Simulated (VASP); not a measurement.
# SrMg (R-3m) in VASP: notebook

Runs on SrMg. Level: PBEsol. Tasks: single point.

Everything below comes from runs of VASP 6.6.1. Logs are shortened: lines on timing, memory, paths and dates and some standing lists are left out, and cuts for length are marked.

**1. The cell of the first run**

Symmetry: R-3m, No. 166, trigonal system. Conventional cell: a = 4.199 Å, b = 4.199 Å, c = 15.671 Å, α = 90.00°, β = 90.00°, γ = 120.00°. Within 4.7 Å of Sr (site symmetry -3m) lie 6 Mg at 3.56 Å and 6 Sr at 4.20 Å. Within 4.7 Å of Mg (site symmetry -3m) lie 6 Sr at 3.56 Å and 6 Mg at 4.20 Å.

**2. Single point, PBEsol**

INCAR

```
  PREC = Accurate
  ENCUT = 520
  EDIFF = 1E-6
  ISMEAR = 0
  SIGMA = 0.15
  LREAL = F
  LASPH = T
  NELM = 100
  ALGO = Normal
  ISIF = 2
  LWAVE = F
  LCHARG = F
  GGA = PS
  NBANDS = 13
```

KPOINTS

```
Automatic mesh
0
Gamma
  15 15 15
```

POSCAR

```
SrMg
1.0
    2.0993526393      1.2120618114      5.2238131597
   -2.0993526393      1.2120618114      5.2238131597
    0.0000000000     -2.4241236229      5.2238131597
Sr Mg
1 1
Direct
    0.5000000000      0.5000000000      0.5000000000
    0.0000000000      0.0000000000      0.0000000000
```

Potentials or basis: VASP PAW PBE potentials, release 64 (Sr_sv, Mg).

Command:

```
cat potpaw_PBE.64/Sr_sv/POTCAR potpaw_PBE.64/Mg/POTCAR > POTCAR
mpirun -np 1 vasp_std > vasp.out
```

OUTCAR:

```text
PREC = Accurate
   ENCUT = 520
   EDIFF = 1E-6
   ISMEAR = 0
   LREAL = F
   LASPH = T
   NELM = 100
   ISIF = 2
   GGA = PS

 ion  position               nearest neighbor table
   1  0.500  0.500  0.500-   2 3.56   2 3.56   2 3.56   2 3.56   2 3.56   2 3.56
   2  0.000  0.000  0.000-   1 3.56   1 3.56   1 3.56   1 3.56   1 3.56   1 3.56

  LATTYP: Found a trigonal (rhomboedric) cell.
 ALAT       =     5.7588713535
 COS(alpha) =     0.7342177140

  Lattice vectors:

 A1 = (   2.0993526393,   1.2120618114,   5.2238131597)
 A2 = (  -2.0993526393,   1.2120618114,   5.2238131597)
 A3 = (   0.0000000000,  -2.4241236229,   5.2238131597)

Analysis of symmetry for initial positions (statically):
=====================================================================
 Subroutine PRICEL returns:
 Original cell was already a primitive cell.

 Routine SETGRP: Setting up the symmetry group for a
 trigonal (rhombohedral) supercell.

 Subroutine GETGRP returns: Found 12 space group operations
 (whereof 12 operations were pure point group operations)
 out of a pool of 12 trial point group operations.

The static configuration has the point symmetry D_3d.

Analysis of symmetry for dynamics (positions and initial velocities):
=====================================================================
 Subroutine PRICEL returns:
 Original cell was already a primitive cell.

 Routine SETGRP: Setting up the symmetry group for a
 trigonal (rhombohedral) supercell.

 Subroutine GETGRP returns: Found 12 space group operations
 (whereof 12 operations were pure point group operations)
 out of a pool of 12 trial point group operations.

The dynamic configuration has the point symmetry D_3d.

 Subroutine INISYM returns: Found 12 space group operations
 (whereof 12 operations are pure point group operations),
 and found     1 'primitive' translations

----------------------------------------------------------------------------------------

                                     Primitive cell

  volume of cell :      79.7534

  direct lattice vectors                    reciprocal lattice vectors
     2.099352639  1.212061811  5.223813160     0.238168658  0.137506739  0.063810348
    -2.099352639  1.212061811  5.223813160    -0.238168658  0.137506739  0.063810348
     0.000000000 -2.424123623  5.223813160     0.000000000 -0.275013477  0.063810348

  length of vectors
     5.758871354  5.758871354  5.758871354     0.282319275  0.282319275  0.282319275

  position of ions in fractional coordinates (direct lattice)
     0.500000000  0.500000000  0.500000000
     0.000000000  0.000000000  0.000000000

  ion indices of the primitive-cell ions
   primitive index   ion index
                 1           1
                 2           2

----------------------------------------------------------------------------------------

 KPOINTS: Automatic mesh

Automatic generation of k-mesh.
 Grid dimensions read from file:
 generate k-points for:   15   15   15

 Generating k-lattice:

  Cartesian coordinates                     Fractional coordinates (reciprocal lattice)
     0.015877911  0.009167116  0.004254023     0.066666667 -0.000000000  0.000000000
    -0.015877911  0.009167116  0.004254023    -0.000000000  0.066666667  0.000000000
     0.000000000 -0.018334232  0.004254023    -0.000000000 -0.000000000  0.066666667

  Length of vectors
     0.018821285  0.018821285  0.018821285

  Shift w.r.t. Gamma in fractional coordinates (k-lattice)
     0.000000000  0.000000000  0.000000000

 Subroutine IBZKPT returns following result:
 ===========================================

 Found    344 irreducible k-points:

 Following reciprocal coordinates:
            Coordinates               Weight
  0.000000  0.000000  0.000000      1.000000
  0.066667 -0.000000  0.000000      6.000000
  0.133333 -0.000000 -0.000000      6.000000
  0.200000 -0.000000 -0.000000      6.000000
  0.266667 -0.000000 -0.000000      6.000000
  0.333333 -0.000000 -0.000000      6.000000
[... 16 lines left out ...]
  0.133333  0.133333 -0.000000      6.000000
  0.200000  0.133333 -0.000000     12.000000
 [... further k-points ...]
   k-points           NKPTS =    344   k-points in BZ     NKDIM =    344   number of bands    NBANDS=     13
   number of dos      NEDOS =    301   number of ions     NIONS =      2
   total plane-waves  NPLWV = 110592
   dimension x,y,z NGX =    48 NGY =   48 NGZ =   48
   dimension x,y,z NGXF=    96 NGYF=   96 NGZF=   96
   ions per type =               1   1
   NGX,Y,Z   is equivalent  to a cutoff of  13.86, 13.86, 13.86 a.u.
   NGXF,Y,Z  is equivalent  to a cutoff of  27.71, 27.71, 27.71 a.u.
 SYSTEM =  unknown system
   PREC   = accura    normal or accurate (medium, high low for compatibility)
   ISTART =      0    job   : 0-new  1-cont  2-samecut
   ICHARG =      2    charge: 1-file 2-atom 10-const
   ISPIN  =      1    spin polarized calculation?
   LNONCOLLINEAR =      F non collinear calculations
   LSORBIT =      F    spin-orbit coupling
   LASPH  =      T    aspherical Exc in radial PAW
   ENCUT  =  520.0 eV  38.22 Ry    6.18 a.u.  10.71 10.71 10.71*2*pi/ulx,y,z
   NELM   =    100;   NELMIN=  2; NELMDL= -5     # of ELM steps
   EDIFF  = 0.1E-05   stopping-criterion for ELM
   LREAL  =      F    real-space projection
   EDIFFG = 0.1E-04   stopping-criterion for IOM
   NSW    =      0    number of steps for IOM
   IBRION =     -1    ionic relax: 0-MD 1-quasi-New 2-CG
   NFREE  =      0    steps in history (QN), initial steepest desc. (CG)
   ISIF   =      2    stress and relaxation
   ISYM   =      2    0-nonsym 1-usesym 2-fastsym
   POTIM  = 0.5000    time-step for ionic-motion
   TEBEG  =    0.0;   TEEND  =   0.0 temperature during run
   PSTRESS=    0.0 pullay stress
   NELECT =      12.0000    total number of electrons
   NUPDOWN=      -1.0000    fix difference up-down
   EMIN   =  10.00;   EMAX   =-10.00  energy-range for DOS
   EFERMI =   0.00;   METHOD = LEGACY
   ISMEAR =     0;   SIGMA  =   0.15  broadening in eV -4-tet -1-fermi 0-gaus
   EFERMI_NEDOS =   21; number of points for ismear=-14 and -15
   IALGO  =     38    algorithm
   IMIX   =      4    mixing-type and parameters
     AMIX     =   0.40;   BMIX     =  1.00
     AMIX_MAG =   1.60;   BMIX_MAG =  1.00
  volume/ion in A,a.u.               =      39.88       269.10
  Fermi-wavevector in a.u.,A,eV,Ry     =   0.870734  1.645449 10.315637  0.758178
  Thomas-Fermi vector in A             =   1.989742
   LORBIT       =      0    0 simple, 1 ext, 2 COOP (PROOUT), +10 PAW based schemes
   GGA     = PS    functional components
   LHFCALC =     F    Hartree Fock is set to
   AEXX    =    0.0000 exact exchange contribution
   IVDW    =     0    specifies the selected vdW correction
   LEPSILON=     F    determine dielectric tensor
   LRPA    =     F    only Hartree local field effects (RPA)
 non-spin polarized calculation
 Gauss-broadening in eV      SIGMA  =   0.15
  energy-cutoff  :      520.00
  volume of cell :       79.75
 maximum number of plane-waves:      2165
 NGX is ok and might be reduce to    48
   NGX = 21   NGY = 21   NGZ = 21

 number of electron      12.0000000 magnetization

 Free energy of the ion-electron system (eV)
  ---------------------------------------------------
  ext. energy  EPLUGINS =         0.00000000
  ---------------------------------------------------
  free energy    TOTEN  =        -3.26818120 eV

  energy without entropy =       -3.24086891  energy(sigma->0) =       -3.25452506

 E-fermi :   1.4607     XC(G=0):  -7.7284

 val. band max:        1.4601712704   @ k =  -0.4667   0.4667   0.0667
 cond. band min:       1.4613070393   @ k =  -0.4000   0.0667   0.0667
 fundamental gap:      0.0011357689
 Fermi energy:         1.4607062818

 k-point     1 :       0.0000    0.0000    0.0000
  band No.  band energies     occupation
      1     -34.5936      2.00000
      2     -16.6393      2.00000
      3     -16.5234      2.00000
      4     -16.5234      2.00000
      5      -3.1227      2.00000
      6       1.5674      0.31462
      7       2.5546      0.00000
      8       4.1283      0.00000
      9       4.1283      0.00000
     10       5.1634      0.00000
     11       5.1634      0.00000
     12       7.4248      0.00000
     13       7.4248      0.00000

 k-point     2 :       0.0667   -0.0000    0.0000
  band No.  band energies     occupation
      1     -34.5931      2.00000
      2     -16.6382      2.00000
      3     -16.5318      2.00000
      4     -16.5254      2.00000
      5      -3.0612      2.00000
      6       1.6006      0.18707
      7       2.5401      0.00000
      8       4.0006      0.00000
      9       4.1930      0.00000
     10       5.0466      0.00000
     11       5.1244      0.00000
     12       7.1137      0.00000
     13       7.5589      0.00000

 k-point     3 :       0.1333   -0.0000   -0.0000
  band No.  band energies     occupation
      1     -34.5916      2.00000
      2     -16.6352      2.00000
      3     -16.5554      2.00000
      4     -16.5308      2.00000
      5      -2.8787      2.00000
      6       1.6720      0.04631
      7       2.5349      0.00000
      8       3.6486      0.00000
      9       4.3852      0.00000
     10       4.7740      0.00000
     11       4.9551      0.00000
     12       6.7369      0.00000
     13       7.8709      0.00000

 k-point     4 :       0.2000   -0.0000   -0.0000
  band No.  band energies     occupation
      1     -34.5894      2.00000
      2     -16.6306      2.00000
      3     -16.5899      2.00000
      4     -16.5388      2.00000
      5      -2.5814      2.00000
      6       1.7020      0.02293
      7       2.6300      0.00000
      8       3.1368      0.00000
      9       4.4597      0.00000
     10       4.6244      0.00000
     11       4.7008      0.00000
     12       6.6736      0.00000
     13       8.2330      0.00000

 k-point     5 :       0.2667   -0.0000   -0.0000
  band No.  band energies     occupation
      1     -34.5868      2.00000
      2     -16.6296      2.00000
      3     -16.6248      2.00000
      4     -16.5480      2.00000
      5      -2.1785      2.00000
      6       1.6470      0.07908
      7       2.4534      0.00000
      8       2.9191      0.00000
      9       4.1718      0.00000
     10       4.3071      0.00000
     11       5.1278      0.00000
     12       6.8335      0.00000
     13       7.6533      0.00000
[... 257 lines left out ...]
 k-point    22 :      -0.0667    0.0667    0.0000
  band No.  band energies     occupation
      1     -34.5921      2.00000
      2     -16.6360      2.00000
      3     -16.5475      2.00000
      4     -16.5294      2.00000
      5      -2.9489      2.00000
      6       1.7478      0.00680
      7       2.4389      0.00000
      8       3.7858      0.00000
      9       4.3097      0.00000
     10       4.8289      0.00000
     11       5.0361      0.00000
     12       6.8281      0.00000
     13       7.6880      0.00000

 k-point    23 :       0.1333    0.1333   -0.0000
  band No.  band energies     occupation
      1     -34.5916      2.00000
      2     -16.6358      2.00000
      3     -16.5553      2.00000
      4     -16.5310      2.00000
      5      -2.8420      2.00000
      6       1.4384      1.16684
      7       2.6884      0.00000
      8       3.7370      0.00000
      9       4.3216      0.00000
     10       4.7389      0.00000
     11       5.0185      0.00000
     12       6.9484      0.00000
     13       7.5401      0.00000

 k-point    24 :       0.2000    0.1333   -0.0000
  band No.  band energies     occupation
      1     -34.5902      2.00000
      2     -16.6333      2.00000
      3     -16.5757      2.00000
      4     -16.5370      2.00000
      5      -2.6467      2.00000
      6       1.4130      1.34734
      7       2.7080      0.00000
      8       3.5035      0.00000
      9       4.3967      0.00000
     10       4.4899      0.00000
     11       5.0010      0.00000
     12       6.6985      0.00000
     13       7.7624      0.00000

 [... further k-points ...]

------------------------ aborting loop because EDIFF is reached ----------------------------------------

  FORCE on cell =-STRESS in cart. coord.  units (eV):
  Direction    XX          YY          ZZ          XY          YZ          ZX
  --------------------------------------------------------------------------------------
  -------------------------------------------------------------------------------------
  Total       -0.3911675     -0.3911675      0.4146538      0.0000000     -0.0000000      0.0000000
  in kB       -7.8582228     -7.8582228      8.3300415      0.0000000     -0.0000000      0.0000000
  external PRESSURE =      -2.4621347 kB  Pullay stress =       0.0000000 kB

 VOLUME and BASIS-vectors are now :
 -----------------------------------------------------------------------------
  energy-cutoff  :      520.00
  volume of cell :       79.75
      direct lattice vectors                 reciprocal lattice vectors
     2.099352639  1.212061811  5.223813160     0.238168658  0.137506739  0.063810348
    -2.099352639  1.212061811  5.223813160    -0.238168658  0.137506739  0.063810348
     0.000000000 -2.424123623  5.223813160     0.000000000 -0.275013477  0.063810348

 POSITION                                       TOTAL-FORCE (eV/Angst)
 -----------------------------------------------------------------------------------
      0.00000     -0.00000      7.83572         0.000000      0.000000     -0.000000
      0.00000      0.00000      0.00000        -0.000000     -0.000000      0.000000
 -----------------------------------------------------------------------------------
    total drift:                                0.000000      0.000000     -0.000000

  FREE ENERGIE OF THE ION-ELECTRON SYSTEM (eV)
  ---------------------------------------------------
  free  energy   TOTEN  =        -3.2681811987 eV

  energy  without entropy=       -3.2408689140  energy(sigma->0) =       -3.25452506
```

Run time: 8.5 min. Hardware: 1 thread of Intel Xeon Platinum 8488C (Sapphire Rapids), shared host; peak memory 0.63 GiB.

Results:

```
Free energy            : -3.2682 eV
Pressure               : -0.2 GPa
Band gap on the k mesh : zero (band 6 reaches 2.18 eV, above the bottom of band 7 at 1.22 eV)
```

Stress tensor (GPa, compression positive):
```
-0.79  0.00  0.00
 0.00 -0.79  0.00
 0.00  0.00  0.83
```

Caveat: the PAW data sets were made with another functional, which shifts forces and pressure a little.

(Part 1 of 2 ends here.)
